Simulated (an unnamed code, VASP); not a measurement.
## Cross-check of HfO2 between VASP and the unnamed code

One calculation is typed for both programs; each brings its own data sets. How far apart do they land? The cell is taken from a series of runs on this material, whose earlier steps may have relaxed, scaled, displaced or heated it; both programs get it as it stands.

Method: plane waves, with VASP 6.6.1 beside it; PBE, in the unnamed code.

## (1) Starting point

The structure is monoclinic, space group P2_1/c (No. 14). Conventional cell: a = 5.118 Å, b = 5.186 Å, c = 5.284 Å, α = 90.00°, β = 99.35°, γ = 90.00°. Hf has 7 O at 2.03 to 2.25 Å nearest. Nearest to O lie 4 Hf at 2.14 to 2.25 Å. Nearest to O lie 3 Hf at 2.03 to 2.12 Å. Farther neighbours and most contacts between anions are not listed.

## (2) the unnamed code: dielectric response, PBE

The unnamed code runs on its default PAW (the set named soft_2) files.

The response to a field tests empty states and converges slowly with the mesh.

The input, input.yaml:

```yaml
crystal:
  lattice:
    - [5.118, 0.0, 0.0]
    - [0.0, 5.1857, 0.0]
    - [-0.8586630598, 0.0, 5.2138671406]
  atoms:
    - { symbol: Hf, position: [0.2755, 0.0397, 0.208] }
    - { symbol: Hf, position: [0.7245, 0.5397, 0.292] }
    - { symbol: Hf, position: [0.7245, 0.9603, 0.792] }
    - { symbol: Hf, position: [0.2755, 0.4603, 0.708] }
    - { symbol: O, position: [0.4487, 0.7581, 0.4801] }
    - { symbol: O, position: [0.5513, 0.2581, 0.0199] }
    - { symbol: O, position: [0.5513, 0.2419, 0.5199] }
    - { symbol: O, position: [0.4487, 0.7419, 0.9801] }
    - { symbol: O, position: [0.0742, 0.3316, 0.3467] }
    - { symbol: O, position: [0.9258, 0.8316, 0.1533] }
    - { symbol: O, position: [0.9258, 0.6684, 0.6533] }
    - { symbol: O, position: [0.0742, 0.1684, 0.8467] }
kpoints:
  mp_grid: { grid: [4, 4, 4] }
hamiltonian:
  xc: pbe
scf:
  occupations: { method: fixed }
dielectric: {}
```

Launch:

```
> dft run input.yaml --threads 3 --pin off --max-ram 92160MiB --backend cuda --devices 1 --max-vram 13GiB --events-out ev --progress --plain --runs-dir out
```

Numbers of over 12 decimals in the logs are rounded to 6 here.

Log:

```text
GPUs: using 1 of 1 available (devices: 1).
Engine: dft, x86_64-unknown-linux-gnu
Pseudopotentials: kind: paw
Pseudopotential: Hf, paw, valence charge 26, recommended cutoff 420 eV (normal), Hf.paw
Pseudopotential: O, paw, valence charge 6, recommended cutoff 420 eV (normal), O.paw
Functional definition: PBE
  parameter kappa = 0.804
  parameter beta = 0.066725
  exchange = pbe_x(kappa = kappa, mu = beta*pi^2/3)
  correlation = pbe_c(beta = beta)
device memory: the entry about to start is reckoned to put 3.7 GiB on a device that reports 55.8 GiB free (of which the cap on the GPU budget leaves the run 13.0 GiB)
GPU FFT provider: cuFFT
GPU libraries: cuBLAS 13.8.2, cuFFT 12.4.0, cuSOLVER 12.3.4
Crystal: 12 atoms, lattice volume = 138.378 Å³
Basis set: ecut = 420 eV, 2699 PW (Γ), exchange–correlation on 72×72×72 points (8 copies of the dense FFT grid, shifted against one another)
Bands: 92, of which v1, the nominal top of the filled ones, is band 76 counted from 1 (75 counted from 0)
Symmetry: 4 space group operations
k-points: 36 of 64 (irreducible under 1 space group operation, time reversal used)
Non-local potential: Hf, projectors of the file, l = 0: 3, l = 1: 2, l = 2: 2, l = 3: 3
Non-local potential: O, projectors of the file, l = 0: 2, l = 1: 2, l = 2: 1
PAW form: soft (Blöchl's): semilocal exchange-correlation on the pseudo side does not see the compensation charge
PAW one-centre angular grid: Hf, 590 points (default); XC on 64 Gauss nodes
PAW one-centre angular grid: O, 110 points (default); XC on 64 Gauss nodes
Initial density: superposition of atomic densities (neutral atoms: chi_scale 0, normalization atom), corrected by the library's trained network
Initial wavefunctions: pseudopotential atomic-orbital guess
GPU buffer pool allocated for 46656 grid points (all kernels)
GPU transforms: local potential and band sums: pruned to the plane-wave sphere, on 36×36×36
Functional: x = pbe(κ = 0.804, μ = 0.219515), c = pbe(β = 0.066725)
SCF iter   1: F=—  HF=-67446.628476 eV  |F-HF|=—  |Δ(HF+E_count)|=         —  Δρ=2.97e-3  dr2=5.18e-3  ethr=1.77e-3  ⟨swp⟩=4.3  Hψ=9149  notcnv=0  defer=422
preconditioner: auto → Resta (q_TF=auto, 2.771 Å⁻¹)  ε∞=5.3  [insulator: Δε(μ)=4.167 eV  Ē_g=18.211 eV  n_scr=52 (ndim 8)  ℏωp=37.9 eV  f_vac=0.076  ε∞_Penn≈5.3]
SCF iter   2: F=—  HF=-67446.629655 eV  |F-HF|=—  |Δ(HF+E_count)|=   1.18e-3  Δρ=1.52e-3  dr2=1.09e-3  ethr=3.41e-6  ⟨swp⟩=2.0  Hψ=6179  notcnv=0  defer=504
SCF iter   3: F=—  HF=-67446.630809 eV  |F-HF|=—  |Δ(HF+E_count)|=   1.15e-3  Δρ=5.63e-4  dr2=2.61e-4  ethr=7.17e-7  ⟨swp⟩=2.0  Hψ=5042  notcnv=0  defer=504
SCF iter   4: F=—  HF=-67446.631252 eV  |F-HF|=—  |Δ(HF+E_count)|=   4.43e-4  Δρ=1.09e-4  dr2=1.50e-5  ethr=1.72e-7  ⟨swp⟩=2.0  Hψ=5115  notcnv=0  defer=385
SCF iter   5: F=—  HF=-67446.631373 eV  |F-HF|=—  |Δ(HF+E_count)|=   1.21e-4  Δρ=5.66e-5  dr2=4.30e-6  ethr=9.90e-9  ⟨swp⟩=2.0  Hψ=5184  notcnv=0  defer=364
SCF iter   6: F=—  HF=-67446.631373 eV  |F-HF|=—  |Δ(HF+E_count)|=   5.99e-7  Δρ=2.38e-5  dr2=6.90e-7  ethr=2.83e-9  ⟨swp⟩=2.0  Hψ=5108  notcnv=0  defer=364
SCF iter   7: F=—  HF=-67446.631374 eV  |F-HF|=—  |Δ(HF+E_count)|=   1.14e-7  Δρ=6.02e-6  dr2=5.20e-8  ethr=4.54e-10  ⟨swp⟩=2.0  Hψ=5108  notcnv=0  defer=364
SCF iter   8: F=—  HF=-67446.631374 eV  |F-HF|=—  |Δ(HF+E_count)|=   6.43e-8  Δρ=4.31e-6  dr2=2.66e-8  ethr=3.42e-11  ⟨swp⟩=2.0  Hψ=5683  notcnv=0  defer=364
SCF iter   9: F=—  HF=-67446.631374 eV  |F-HF|=—  |Δ(HF+E_count)|=   4.41e-9  Δρ=1.82e-6  dr2=6.05e-9  ethr=1.75e-11  ⟨swp⟩=2.0  Hψ=5602  notcnv=0  defer=364
SCF iter  10: F=—  HF=-67446.631374 eV  |F-HF|=—  |Δ(HF+E_count)|=   2.72e-9  Δρ=4.68e-7  dr2=4.47e-10  ethr=3.98e-12  ⟨swp⟩=2.0  Hψ=5538  notcnv=0  defer=364
SCF iter  11: F=-67446.631374 eV  HF=-67446.631374 eV  |F-HF|=2.91e-11  |Δ(HF+E_count)|=  2.33e-10  Δρ=1.47e-7  dr2=3.63e-11  ethr=1.00e-12  ⟨swp⟩=10.9  Hψ=13873  notcnv=0
SCF 1 converged in 11 iterations: F = -67446.631374 eV  dr2 = 3.63e-11
  greatest PAW one-centre occupation: 0.999 electrons in one spin orbital (limit 2), on the Hf atom at site 3 (counted from 0), in its partial waves of l = 0
the response reads at least the filled bands of the reference SCF and the lowest empty band at each k-point, and that SCF's band table does not vouch for those bands. The notice of the band table in this run's record says why
device memory: the entry about to start is reckoned to put 1.0 GiB on a device that reports 64.5 GiB free (of which the cap on the GPU budget leaves the run 12.9 GiB)
NSCF: frozen V_eff on 1 k-points
device memory: the entry about to start is reckoned to put 1.0 GiB on a device that reports 64.5 GiB free (of which the cap on the GPU budget leaves the run 12.9 GiB)
NSCF: frozen V_eff on 1 k-points
device memory: the entry about to start is reckoned to put 0.1 GiB (of the 0.2 GiB reckoned in all, the device holds 0.1 GiB already) on a device that reports 64.5 GiB free (of which the cap on the GPU budget leaves the run 12.9 GiB)
device memory: the entry about to start is reckoned to put 2.7 GiB (of the 2.9 GiB reckoned in all, the device holds 0.1 GiB already) on a device that reports 64.5 GiB free (of which the cap on the GPU budget leaves the run 12.9 GiB)
DFPT response loops at Γ: preconditioner auto → Resta (q_TF=auto, 2.771 Å⁻¹)  ε∞=3.8 (no band partly filled); β = 1.00, the filter's whole step (`scf.mixing.beta` (0.50) is not read by the response loops at its default; to damp them type it under 1.00, their step now; it binds the ground state too); Broyden in place of MSR1
── the response to a field inside a basis, on 6×6×6 k-points: an SCF that follows is theirs, and a resumed run solves both again ──
device memory: the entry about to start is reckoned to put 0.7 GiB on a device that reports 58.7 GiB free (of which the cap on the GPU budget leaves the run 12.8 GiB)
GPU FFT provider: cuFFT
GPU libraries: cuBLAS 13.8.2, cuFFT 12.4.0, cuSOLVER 12.3.4
Bands: 77, of which v1, the nominal top of the filled ones, is band 76 counted from 1 (75 counted from 0)
k-points: 54 of 216
Initial density: handed on by an earlier stage of this run
Initial wavefunctions: pseudopotential atomic-orbital guess (no wavefunctions were taken with the density)
GPU buffer pool allocated for 46656 grid points (all kernels)
GPU transforms: band sums: pruned to the plane-wave sphere, on 36×36×36
Eigensolver: Dense (54 Hₖ)
SCF iter   1: F=—  HF=-67446.443048 eV  |F-HF|=—  |Δ(HF+E_count)|=         —  Δρ=5.52e-4  dr2=8.13e-5  ethr=1.00e-1
preconditioner: auto → Resta (q_TF=auto, 2.771 Å⁻¹)  ε∞=6.5  [insulator: Δε(μ)=4.245 eV  Ē_g=16.120 eV  n_scr=52 (ndim 8)  ℏωp=37.9 eV  f_vac=0.079  ε∞_Penn≈6.5]
SCF iter   2: F=—  HF=-67446.443069 eV  |F-HF|=—  |Δ(HF+E_count)|=   2.06e-5  Δρ=2.93e-4  dr2=2.53e-5  ethr=5.35e-8
SCF iter   3: F=—  HF=-67446.443083 eV  |F-HF|=—  |Δ(HF+E_count)|=   1.34e-5  Δρ=1.59e-4  dr2=7.69e-6  ethr=1.67e-8
SCF iter   4: F=—  HF=-67446.443089 eV  |F-HF|=—  |Δ(HF+E_count)|=   6.05e-6  Δρ=1.67e-5  dr2=2.40e-7  ethr=5.06e-9
SCF iter   5: F=-67446.443089 eV  HF=-67446.443089 eV  |F-HF|=1.15e-8  |Δ(HF+E_count)|=   3.55e-9  Δρ=7.43e-6  dr2=5.16e-8  ethr=1.58e-10
SCF 1 converged in 5 iterations: F = -67446.443089 eV  dr2 = 5.16e-8
device memory: the entry about to start is reckoned to put 0.1 GiB (of the 0.4 GiB reckoned in all, the device holds 0.3 GiB already) on a device that reports 55.4 GiB free (of which the cap on the GPU budget leaves the run 12.5 GiB)
device memory: the entry about to start is reckoned to put 3.7 GiB on a device that reports 56.1 GiB free (of which the cap on the GPU budget leaves the run 12.6 GiB)
DFPT response loops at Γ: mixed as the last ones told, above
SCF converged after 11 iterations
Free energy (F): -67446.631374 eV
Harris-Foulkes:  -67446.631374 eV  (|F-HF|=2.91e-11)
Internal energy: -67446.631374 eV  (E = F + TS)
E sigma→0 (E₀):  -67446.631374 eV
Fermi energy:    14.121285 eV
--- Per-component energies (eV) ---
  E_band       = 13.395262
  E_kinetic    = 3092.445551
  E_local      = -24595.721270  (includes V_loc(G=0)·N_el)
  E_nonlocal   = -4587.056948
  E_hartree    = 11256.349050
  E_xc         = -1792.282386
  E_vxc        = -1820.680453  (∫ρ·V_xc dr)
  E_paw        = -28975.023397  (= ΣΔE_a)
  E_vpaw       = 5411.690842  (= ΣTr[D̂ρ^β])
  E_aug_tail   = 0.019878  (compensation charges beyond the density's cutoff)
  E_ewald      = -21845.361851
  E_smearing   = -0.000000  (= −TS)
  E_closure    = -0.000000  (closes the sum)
  Σ components = -67446.631374   (vs F -67446.631374, Δ=0.00e0)
--- Band table (eV; the first three rows and the last of 36) ---
  k-point 0: bands = [... 72 lower, 13.6274, 13.6437, 13.9811, 14.1213, 18.7056, 19.2716, 19.4466, 19.6676, ... 12 higher]
  k-point 1: bands = [... 72 lower, 13.3522, 13.5690, 13.8027, 13.9106, 18.7944, 19.1418, 19.2698, 19.7014, ... 12 higher]
  k-point 2: bands = [... 72 lower, 13.3362, 13.3362, 13.6546, 13.6546, 18.9532, 18.9532, 19.3951, 19.3951, ... 12 higher]
  k-point 35: bands = [... 72 lower, 13.1185, 13.1185, 13.4101, 13.4101, 18.7629, 18.7629, 19.4658, 19.4658, ... 12 higher]
--- Dielectric response (ions clamped): 3 representative field directions + reference, inside a basis on a mesh of 216 k-points (Σ response iterations 15) ---
  ε∞ (high-frequency dielectric tensor):
        4.923392    -0.000000     0.140901
       -0.000000     4.971058     0.000000
        0.140901     0.000000     4.673910
  Born effective charges Z* (e; rows j = field, columns β = displacement):
    site 0:
         5.30740   -0.39507    0.22611
        -0.20543    5.34904    0.15802
         0.23261    0.34796    4.84858
    site 1:
         5.30740    0.39507    0.22611
         0.20543    5.34904   -0.15802
         0.23261   -0.34796    4.84858
    site 2:
         5.30740   -0.39507    0.22611
        -0.20543    5.34904    0.15802
         0.23261    0.34796    4.84858
    site 3:
         5.30740    0.39507    0.22611
         0.20543    5.34904   -0.15802
         0.23261   -0.34796    4.84858
    site 4:
        -2.38661    0.11824    0.00167
         0.18017   -2.74460    0.37649
        -0.05021    0.44004   -2.55601
    site 5:
        -2.38661   -0.11824    0.00167
        -0.18017   -2.74460   -0.37649
        -0.05021   -0.44004   -2.55601
    site 6:
        -2.38661    0.11824    0.00167
         0.18017   -2.74460    0.37649
        -0.05021    0.44004   -2.55601
    site 7:
[...]
site 8:
[...]
site 9:
[...]
-1.25616   -2.60444    0.69713
        -0.18240    0.72119   -2.29257
    site 10:
        -2.92079    1.05780   -0.22779
         1.25616   -2.60444   -0.69713
        -0.18240   -0.72119   -2.29257
    site 11:
        -2.92079   -1.05780   -0.22779
        -1.25616   -2.60444    0.69713
        -0.18240    0.72119   -2.29257
  Z* charge neutrality: 5.032e-3 e pre-enforcement
  solved inside a basis spanned on kpoints, on 6×6×6 k-points, taken by the longest dipole's decay: ε∞ is read to err by 1.6e-2, Z* by 1.4e-1 e (field_mesh: kpoints solves on kpoints); Z* is corrected for what the basis lacks
```

The job ended after 73 s (1 × NVIDIA H100 80GB HBM3 (shared by up to 6 runs) with 3 threads of AMD EPYC 7R13 (Zen 3), shared host; peak memory 3.6 GiB).

[end of part 1 of 2]

[Lines on the potential files, build, host, timing and source positions are cut from VASP's logs without a mark.]

[Logs are printed without paths, hosts, clocks, repeated set-up lines and the standing remarks that a program may print on its own settings, such as how far it seeks lower states.]

[Hosts, paths, dates, database ids (printed as entryN), source tags and the programs' standing remarks are cut or masked in the printed files.]

[VASP runs that did not converge can be left out without a line of their own.]
